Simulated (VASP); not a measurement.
# Band gap of Y2Ti2S2O5: cutoff, mesh and cell, part 2 of 2

How far does the LDA gap of Y2Ti2S2O5 depend on cutoff, mesh and cell? The starting structure is a computed structure from the Materials Project. The atoms were first relaxed with LDA in that cell, in a run that isn't shown, and the relaxed structure is the one below.

VASP 6.6.1.

Results so far: reference 0.570 eV.

## 3. Bands with cell and atoms relaxed by LDA

Level of this step: LDA; plane waves and PAW (Y_sv, Ti_sv, S, O) (VASP).

Against step 2 the input has another starting structure. The cell comes from a relaxation at this level, not shown (156.28 Å³).

The input, INCAR:

```
SYSTEM = Y2Ti2S2O5
PREC = Accurate
ENCUT = 460
EDIFF = 1E-06
NELM = 100
ISMEAR = 0
SIGMA = 0.03
LREAL = .FALSE.
ALGO = Normal
GGA = CA
NBANDS = 70
LASPH = .TRUE.
LORBIT = 11
LWAVE = .FALSE.
LCHARG = .FALSE.
KPAR = 8
```

The input, POSCAR:

```
Y2Ti2S2O5
1.0
    0.0000000000     -3.7269400076      0.0000000000
   -3.7269400076      0.0000000000      0.0000000000
    1.8634700038     -1.8634700038    -11.2513684374
Y Ti S O
2 2 2 5
Direct
    0.3330074812      0.6669925188      0.3339850375
    0.6669925188      0.3330074812      0.6660149625
    0.0795412541      0.9204587459      0.8409174919
    0.9204587459      0.0795412541      0.1590825081
    0.2059695024      0.7940304976      0.5880609952
    0.7940304976      0.2059695024      0.4119390048
    0.1005426388      0.3994573612      0.7989147224
    0.3994573612      0.1005426388      0.2010852776
    0.6005426388      0.8994573612      0.7989147224
    0.8994573612      0.6005426388      0.2010852776
    0.0000000000      0.0000000000      0.0000000000
```

The input, KPOINTS:

```
Automatic mesh
0
Gamma
6 6 6
0 0 0
```

The input, KPOINTS_OPT:

```
Line mode
8
Line-mode
Reciprocal
  0.00000000   0.00000000   0.00000000 GAMMA
  0.50000000  -0.50000000   0.50000000 X

  0.50000000  -0.50000000   0.50000000 X
  0.51371526  -0.48628474   0.50000000 Y

  0.51371526  -0.48628474   0.50000000 Y
  0.51371526   0.00000000   0.25685763 S

  0.51371526   0.00000000   0.25685763 S
  0.00000000   0.00000000   0.00000000 GAMMA

  0.00000000   0.00000000   0.00000000 GAMMA
  0.00000000   0.00000000  -0.50000000 Z

  0.00000000   0.00000000  -0.50000000 Z
  0.48628474   0.00000000  -0.25685763 S1

  0.48628474   0.00000000  -0.25685763 S1
  0.50000000   0.00000000   0.00000000 N

  0.50000000   0.00000000   0.00000000 N
  0.50000000  -0.50000000   0.25000000 P

  0.50000000  -0.50000000   0.25000000 P
  0.48628474  -0.48628474  -0.01371526 Y1

  0.48628474  -0.48628474  -0.01371526 Y1
  0.00000000   0.00000000  -0.50000000 Z

  0.50000000  -0.50000000   0.50000000 X
  0.50000000  -0.50000000   0.25000000 P
```

The projector-augmented-wave data sets are Y_sv, Ti_sv, S and O (LDA family, release 64).

The run is started by

```sh
$ mpirun -np 8 vasp_std
```

The program printed:

```text
[banner, memory and clock lines left out]
running    8 mpi-ranks, on    1 nodes
[...]
[... a notice as in an earlier step ...]

 LDA part: xc-table for (Slater(with rela. corr.)+CA(PZ))
 , standard interpolation
 POSCAR, INCAR and KPOINTS ok, starting setup
[...]
entering main loop
       N       E                     dE             d eps       ncg     rms          rms(c)
DAV:   1     0.858734866139E+03    0.85873E+03   -0.38587E+04  4200   0.122E+03
DAV:   2    -0.792557094821E+00   -0.85953E+03   -0.79653E+03  4448   0.370E+02
DAV:   3    -0.113353911872E+03   -0.11256E+03   -0.11006E+03  5226   0.133E+02
DAV:   4    -0.122846392626E+03   -0.94925E+01   -0.94411E+01  6616   0.328E+01
[...]
DAV:  15    -0.102280141496E+03    0.50962E-05   -0.45875E-05  6264   0.361E-02    0.148E-02
DAV:  16    -0.102280143225E+03   -0.17292E-05   -0.72135E-06  4546   0.107E-02    0.820E-03
DAV:  17    -0.102280143339E+03   -0.11326E-06   -0.12607E-06  3640   0.630E-03
   1 F= -.10228014E+03 E0= -.10228014E+03  d E =-.922186E-15
 Start KPOINTS_OPT (optional k-point list driver)
k-point batch [1-30\88]
       N       E                     dE             ncg
DAV:   1    -0.332936411556E+04   -0.71146E+05     4208
DAV:   2    -0.275409923337E+05   -0.24212E+05     4432
DAV:   3    -0.306924106708E+05   -0.31514E+04     5330
DAV:   4    -0.310025580092E+05   -0.31015E+03     6312
[...]
DAV:   8    -0.310156272440E+05   -0.80651E-04     5624
DAV:   9    -0.310156272453E+05   -0.13645E-05     3762
DAV:  10    -0.310156272456E+05   -0.23848E-06     3078
[...]
k-point batch [61-88\88]
       N       E                     dE             ncg
DAV:   1     0.171719835079E+04   -0.77090E+05     3920
DAV:   2    -0.209032524189E+05   -0.22620E+05     4144
DAV:   3    -0.238923875244E+05   -0.29891E+04     5064
DAV:   4    -0.241687041472E+05   -0.27632E+03     5904
[...]
DAV:   8    -0.241808657417E+05   -0.72663E-04     5370
DAV:   9    -0.241808657428E+05   -0.10377E-05     3464
DAV:  10    -0.241808657429E+05   -0.17456E-06     2914
```

Wall time 2.2 min (8 MPI ranks of Intel Xeon Platinum 8259CL at 2.50GHz (Skylake/Cascade Lake), shared host); peak memory 4.2 GiB; 17 min of CPU time.

From OUTCAR (step 3):

```text
  Total       -0.4806686     -0.4806686     -0.4837297      0.0000000      0.0000000      0.0000000
  in kB       -4.9277221     -4.9277221     -4.9591034      0.0000000      0.0000000      0.0000000
  external PRESSURE =      -4.9381825 kB  Pullay stress =       0.0000000 kB

 POSITION                                       TOTAL-FORCE (eV/Angst)
 -----------------------------------------------------------------------------------
     -1.86347     -1.86347     -3.75779         0.000000     -0.000000     -0.006001
      0.00000     -3.72694     -7.49358        -0.000000      0.000000      0.006001
     -1.86347     -1.86347     -9.46147        -0.000000      0.000000     -0.000992
     -0.00000     -3.72694     -1.78990         0.000000     -0.000000      0.000992
     -1.86347     -1.86347     -6.61649         0.000000     -0.000000     -0.001261
     -0.00000     -3.72694     -4.63488        -0.000000      0.000000      0.001261
      0.00000     -1.86347     -8.98888         0.000000     -0.000000      0.000964
      0.00000     -1.86347     -2.26248        -0.000000      0.000000     -0.000964
     -1.86347     -3.72694     -8.98888         0.000000     -0.000000      0.000964
     -1.86347     -3.72694     -2.26248        -0.000000      0.000000     -0.000964
      0.00000      0.00000      0.00000         0.000000      0.000000     -0.000000
 -----------------------------------------------------------------------------------
    total drift:                               -0.000000      0.000000     -0.000000

  FREE ENERGIE OF THE ION-ELECTRON SYSTEM (eV)
  ---------------------------------------------------
  free  energy   TOTEN  =      -102.2801433387 eV

  energy  without entropy=     -102.2801433387  energy(sigma->0) =     -102.28014334

[... 1 part as in an earlier step ...]

[... 2 further parts left out ...]
[key lines of the parts left out:]
E-fermi :   4.7622
```

With cell and atoms relaxed by LDA the gap is 0.538 eV, -0.032 eV from the reference.

## 4. Bands with no band path

Against step 2 the input has no band path (also changed: NBANDS).

INCAR: that of step 3 with these lines changed.

```diff
@@ -10,3 +10,3 @@
 GGA = CA
-NBANDS = 70
+NBANDS = 55
 LASPH = .TRUE.
```

The input, POSCAR:

```
Y2Ti2S2O5
1.0
    0.0000000000     -3.7960040000      0.0000000000
   -3.7960040000      0.0000000000      0.0000000000
    1.8980020000     -1.8980020000    -11.5453300000
Y Ti S O
2 2 2 5
Direct
    0.3354689088      0.6645310912      0.3290621824
    0.6645310912      0.3354689088      0.6709378176
    0.0785579383      0.9214420617      0.8428841235
    0.9214420617      0.0785579383      0.1571158765
    0.2035877132      0.7964122868      0.5928245736
    0.7964122868      0.2035877132      0.4071754264
    0.0990768576      0.4009231424      0.8018462848
    0.4009231424      0.0990768576      0.1981537152
    0.5990768576      0.9009231424      0.8018462848
    0.9009231424      0.5990768576      0.1981537152
    0.0000000000      0.0000000000      0.0000000000
```

KPOINTS is that of step 3.

The run is started by

```sh
$ mpirun -np 8 vasp_std
```

The program printed:

```text
[... set-up lines as in an earlier step ...]
 entering main loop
       N       E                     dE             d eps       ncg     rms          rms(c)
DAV:   1     0.907962692467E+03    0.90796E+03   -0.40780E+04  3300   0.153E+03
DAV:   2     0.896746966937E+01   -0.89900E+03   -0.86086E+03  3784   0.456E+02
DAV:   3    -0.113438013291E+03   -0.12241E+03   -0.12124E+03  4357   0.159E+02
DAV:   4    -0.123094152569E+03   -0.96561E+01   -0.96428E+01  5400   0.408E+01
[...]
DAV:  16    -0.102012535852E+03    0.69974E-05   -0.71667E-05  4593   0.550E-02    0.137E-02
DAV:  17    -0.102012535997E+03   -0.14502E-06   -0.11582E-05  3728   0.181E-02    0.738E-03
DAV:  18    -0.102012536018E+03   -0.21695E-07   -0.17418E-06  2864   0.919E-03
   1 F= -.10201254E+03 E0= -.10201254E+03  d E =-.121013E-29
```

Elapsed: 47 s, on 8 MPI ranks; peak memory 3 GiB; 6.2 min of CPU time.

OUTCAR, selected parts (step 4):

```text
  Total       -9.2336159     -9.2336159     -8.6253318      0.0000000     -0.0000000     -0.0000000
  in kB      -88.9247625    -88.9247625    -83.0666540      0.0000000     -0.0000000     -0.0000000
  external PRESSURE =     -86.9720597 kB  Pullay stress =       0.0000000 kB

 POSITION                                       TOTAL-FORCE (eV/Angst)
 -----------------------------------------------------------------------------------
     -1.89800     -1.89800     -3.79913         0.000000     -0.000000     -0.004911
     -0.00000     -3.79600     -7.74620        -0.000000      0.000000      0.004911
     -1.89800     -1.89800     -9.73138        -0.000000      0.000000     -0.006678
     -0.00000     -3.79600     -1.81395         0.000000     -0.000000      0.006678
     -1.89800     -1.89800     -6.84436         0.000000      0.000000     -0.007433
      0.00000     -3.79600     -4.70097         0.000000      0.000000      0.007433
     -0.00000     -1.89800     -9.25758         0.000000     -0.000000     -0.002189
      0.00000     -1.89800     -2.28775        -0.000000      0.000000      0.002189
     -1.89800     -3.79600     -9.25758         0.000000     -0.000000     -0.002189
     -1.89800     -3.79600     -2.28775        -0.000000      0.000000      0.002189
      0.00000      0.00000      0.00000         0.000000      0.000000      0.000000
 -----------------------------------------------------------------------------------
    total drift:                                0.000000     -0.000000     -0.000000

  FREE ENERGIE OF THE ION-ELECTRON SYSTEM (eV)
  ---------------------------------------------------
  free  energy   TOTEN  =      -102.0125360183 eV

  energy  without entropy=     -102.0125360183  energy(sigma->0) =     -102.01253602

[... 1 part as in an earlier step ...]

[... 2 further parts left out ...]
[key lines of the parts left out:]
E-fermi :   4.1619
```

With no band path the gap is 0.570 eV, +0.000 eV from the reference, read on the mesh alone.

## 5. Bands with a cutoff of 640 eV

Against step 2 the input has ENCUT = 640.

INCAR: that of step 4 with these lines changed.

```diff
@@ -2,3 +2,3 @@
 PREC = Accurate
-ENCUT = 460
+ENCUT = 640
 EDIFF = 1E-06
@@ -10,3 +10,3 @@
 GGA = CA
-NBANDS = 55
+NBANDS = 70
 LASPH = .TRUE.
```

POSCAR is that of step 4.

KPOINTS is that of step 4.

The input, KPOINTS_OPT:

```
Line mode
8
Line-mode
Reciprocal
  0.00000000   0.00000000   0.00000000 GAMMA
 -0.50000000  -0.50000000   0.00000000 X

 -0.50000000  -0.50000000   0.00000000 X
 -0.48648704  -0.51351296   0.01351296 Y

 -0.48648704  -0.51351296   0.01351296 Y
  0.00000000  -0.51351296   0.25675648 S

  0.00000000  -0.51351296   0.25675648 S
  0.00000000   0.00000000   0.00000000 GAMMA

  0.00000000   0.00000000   0.00000000 GAMMA
  0.00000000   0.00000000  -0.50000000 Z

  0.00000000   0.00000000  -0.50000000 Z
  0.00000000  -0.48648704  -0.25675648 S1

  0.00000000  -0.48648704  -0.25675648 S1
  0.00000000  -0.50000000   0.00000000 N

  0.00000000  -0.50000000   0.00000000 N
 -0.50000000  -0.50000000  -0.25000000 P

 -0.50000000  -0.50000000  -0.25000000 P
 -0.48648704  -0.48648704  -0.50000000 Y1

 -0.48648704  -0.48648704  -0.50000000 Y1
  0.00000000   0.00000000  -0.50000000 Z

 -0.50000000  -0.50000000   0.00000000 X
 -0.50000000  -0.50000000  -0.25000000 P
```

The run is started by

```sh
$ mpirun -np 8 vasp_std
```

The program printed:

```text
[... set-up lines as in an earlier step ...]
 entering main loop
       N       E                     dE             d eps       ncg     rms          rms(c)
DAV:   1     0.982927109363E+03    0.98293E+03   -0.46654E+04  4200   0.152E+03
DAV:   2     0.188562773826E+02   -0.96407E+03   -0.89215E+03  4408   0.423E+02
DAV:   3    -0.112406574420E+03   -0.13126E+03   -0.12790E+03  5192   0.149E+02
DAV:   4    -0.123112625970E+03   -0.10706E+02   -0.10639E+02  6552   0.373E+01
[...]
DAV:  15    -0.102017428042E+03    0.15590E-04   -0.79974E-05  5952   0.493E-02    0.240E-02
DAV:  16    -0.102017431585E+03   -0.35430E-05   -0.20452E-05  4754   0.171E-02    0.121E-02
DAV:  17    -0.102017431463E+03    0.12180E-06   -0.34413E-06  4384   0.895E-03
   1 F= -.10201743E+03 E0= -.10201743E+03  d E =-.303811E-13
 Start KPOINTS_OPT (optional k-point list driver)
k-point batch [1-30\88]
       N       E                     dE             ncg
DAV:   1    -0.131783006922E+04   -0.80394E+05     4200
DAV:   2    -0.284451711022E+05   -0.27127E+05     4432
DAV:   3    -0.320607905417E+05   -0.36156E+04     5280
DAV:   4    -0.324149648935E+05   -0.35417E+03     6064
[...]
DAV:   8    -0.324328866745E+05   -0.11197E-03     5676
DAV:   9    -0.324328866766E+05   -0.21658E-05     4108
DAV:  10    -0.324328866768E+05   -0.18593E-06     3204
[...]
k-point batch [61-88\88]
       N       E                     dE             ncg
DAV:   1     0.442471569701E+04   -0.87679E+05     3920
DAV:   2    -0.208414589086E+05   -0.25266E+05     4128
DAV:   3    -0.242257837150E+05   -0.33843E+04     5038
DAV:   4    -0.245458919491E+05   -0.32011E+03     5584
[...]
DAV:   8    -0.245617164267E+05   -0.10314E-03     5172
DAV:   9    -0.245617164286E+05   -0.19142E-05     3874
DAV:  10    -0.245617164288E+05   -0.18708E-06     3016
```

It took 3.6 min on 8 MPI ranks; peak memory 6 GiB; 29 min of CPU time.

OUTCAR, selected parts (step 5):

```text
  Total       -8.8954528     -8.8954528     -8.3008000      0.0000000      0.0000000     -0.0000000
  in kB      -85.6680669    -85.6680669    -79.9412357      0.0000000      0.0000000     -0.0000000
  external PRESSURE =     -83.7591231 kB  Pullay stress =       0.0000000 kB

 POSITION                                       TOTAL-FORCE (eV/Angst)
 -----------------------------------------------------------------------------------
     -1.89800     -1.89800     -3.79913         0.000000      0.000000     -0.000580
     -0.00000     -3.79600     -7.74620         0.000000      0.000000      0.000580
     -1.89800     -1.89800     -9.73138         0.000000     -0.000000     -0.009379
     -0.00000     -3.79600     -1.81395        -0.000000      0.000000      0.009379
     -1.89800     -1.89800     -6.84436         0.000000     -0.000000     -0.007406
      0.00000     -3.79600     -4.70097        -0.000000      0.000000      0.007406
     -0.00000     -1.89800     -9.25758        -0.000000      0.000000     -0.002471
      0.00000     -1.89800     -2.28775         0.000000     -0.000000      0.002471
     -1.89800     -3.79600     -9.25758        -0.000000      0.000000     -0.002471
     -1.89800     -3.79600     -2.28775         0.000000     -0.000000      0.002471
      0.00000      0.00000      0.00000         0.000000      0.000000      0.000000
 -----------------------------------------------------------------------------------
    total drift:                                0.000000     -0.000000     -0.000000

  FREE ENERGIE OF THE ION-ELECTRON SYSTEM (eV)
  ---------------------------------------------------
  free  energy   TOTEN  =      -102.0174314629 eV

  energy  without entropy=     -102.0174314629  energy(sigma->0) =     -102.01743146

[... 1 part as in an earlier step ...]

[... 2 further parts left out ...]
[key lines of the parts left out:]
E-fermi :   4.0718
```

With a cutoff of 640 eV the gap is 0.570 eV, +0.000 eV from the reference.

## 6. Bands with an 8×8×8 mesh

Against step 2 the input has an 8×8×8 mesh.

INCAR: that of step 5 with these lines changed.

```diff
@@ -2,3 +2,3 @@
 PREC = Accurate
-ENCUT = 640
+ENCUT = 460
 EDIFF = 1E-06
```

POSCAR is that of step 5.

The input, KPOINTS:

```
Automatic mesh
0
Gamma
8 8 8
0 0 0
```

KPOINTS_OPT is that of step 5.

The run is started by

```sh
$ mpirun -np 8 vasp_std
```

The program printed:

```text
[... set-up lines as in an earlier step ...]
 entering main loop
       N       E                     dE             d eps       ncg     rms          rms(c)
DAV:   1     0.843455556434E+03    0.84346E+03   -0.38532E+04  8260   0.120E+03
DAV:   2    -0.343509803571E+01   -0.84689E+03   -0.78410E+03  8720   0.366E+02
DAV:   3    -0.114033958489E+03   -0.11060E+03   -0.10832E+03 10354   0.130E+02
DAV:   4    -0.123188901069E+03   -0.91549E+01   -0.91028E+01 13088   0.322E+01
[...]
DAV:  15    -0.102012935619E+03    0.13711E-04   -0.11473E-04 11008   0.628E-02    0.396E-02
DAV:  16    -0.102012942042E+03   -0.64223E-05   -0.31334E-05  9724   0.235E-02    0.125E-02
DAV:  17    -0.102012941715E+03    0.32709E-06   -0.62170E-06  9216   0.948E-03
   1 F= -.10201294E+03 E0= -.10201294E+03  d E =-.583420E-21
 Start KPOINTS_OPT (optional k-point list driver)
k-point batch [1-59\88]
       N       E                     dE             ncg
DAV:   1    -0.994109589116E+04   -0.11185E+06     8268
DAV:   2    -0.568707776447E+05   -0.46930E+05     8770
DAV:   3    -0.629161266819E+05   -0.60453E+04    10380
DAV:   4    -0.635290853903E+05   -0.61296E+03    12480
[...]
DAV:   8    -0.635576528957E+05   -0.19009E-03    11252
DAV:   9    -0.635576528993E+05   -0.35600E-05     7656
DAV:  10    -0.635576528997E+05   -0.39631E-06     5844
k-point batch [60-88\88]
       N       E                     dE             ncg
DAV:   1     0.298801087452E+05   -0.80591E+05     4060
DAV:   2     0.679324560619E+04   -0.23087E+05     4284
DAV:   3     0.378935187889E+04   -0.30039E+04     5220
DAV:   4     0.350405453972E+04   -0.28530E+03     5936
[...]
DAV:   8     0.349053632603E+04   -0.81566E-04     5422
DAV:   9     0.349053632470E+04   -0.13313E-05     3668
DAV:  10     0.349053632447E+04   -0.23100E-06     3110
```

It took 3.2 min on 8 MPI ranks; peak memory 6.7 GiB; 25 min of CPU time.

From OUTCAR (step 6):

```text
  Total       -9.2294648     -9.2294648     -8.6243942      0.0000000      0.0000000      0.0000000
  in kB      -88.8847852    -88.8847852    -83.0576249      0.0000000      0.0000000      0.0000000
  external PRESSURE =     -86.9423984 kB  Pullay stress =       0.0000000 kB

 POSITION                                       TOTAL-FORCE (eV/Angst)
 -----------------------------------------------------------------------------------
     -1.89800     -1.89800     -3.79913         0.000000     -0.000000     -0.003977
     -0.00000     -3.79600     -7.74620        -0.000000      0.000000      0.003977
     -1.89800     -1.89800     -9.73138        -0.000000      0.000000     -0.006021
     -0.00000     -3.79600     -1.81395         0.000000     -0.000000      0.006021
     -1.89800     -1.89800     -6.84436         0.000000     -0.000000     -0.006919
      0.00000     -3.79600     -4.70097        -0.000000      0.000000      0.006919
     -0.00000     -1.89800     -9.25758         0.000000      0.000000     -0.002862
      0.00000     -1.89800     -2.28775         0.000000      0.000000      0.002862
     -1.89800     -3.79600     -9.25758         0.000000     -0.000000     -0.002862
     -1.89800     -3.79600     -2.28775        -0.000000      0.000000      0.002862
      0.00000      0.00000      0.00000         0.000000      0.000000      0.000000
 -----------------------------------------------------------------------------------
    total drift:                                0.000000     -0.000000     -0.000000

  FREE ENERGIE OF THE ION-ELECTRON SYSTEM (eV)
  ---------------------------------------------------
  free  energy   TOTEN  =      -102.0129417146 eV

  energy  without entropy=     -102.0129417146  energy(sigma->0) =     -102.01294171

[... 1 part as in an earlier step ...]

[... 2 further parts left out ...]
[key lines of the parts left out:]
E-fermi :   4.1177
```

With an 8×8×8 mesh the gap is 0.571 eV, +0.001 eV from the reference.

## 7. The runs compared

| run | gap (eV) | change (eV) | core minutes |
| --- | --- | --- | --- |
| reference | 0.57 | - | 22.4 |
| cell and atoms relaxed by LDA | 0.538 | -0.032 | 17.5 |
| no band path | 0.57 | 0.0 | 6.27 |
| a cutoff of 640 eV | 0.57 | 0.0 | 28.9 |
| an 8×8×8 mesh | 0.571 | 0.001 | 25.3 |

Core minutes are wall time times ranks of the run shown, on a shared host.

## 8. Outcome

```yaml
reference_gap: 0.570 eV
gap_with_cell_and_atoms_relaxed_by_lda: 0.538 eV
gap_with_no_band_path: 0.570 eV
gap_with_a_cutoff_of_640_ev: 0.570 eV
gap_with_an_8x8x8_mesh: 0.571 eV
```

In words: Among the runs that read a gap along the path, the one with cell and atoms relaxed by LDA moves it most, by -0.032 eV. On finer settings it changes by +0.000 eV with a cutoff of 640 eV and +0.001 eV with an 8×8×8 mesh. The functional's own error isn't tested here. Further runs on this material are not shown.

[Lines on the potential files, build, host, timing and source positions are cut from VASP's logs without a mark.]

[Logs are printed without paths, hosts, clocks, repeated set-up lines and the standing remarks that a program may print on its own settings, such as how far it seeks lower states.]

[Hosts, paths, dates, database ids (printed as entryN), source tags and the programs' standing remarks are cut or masked in the printed files.]
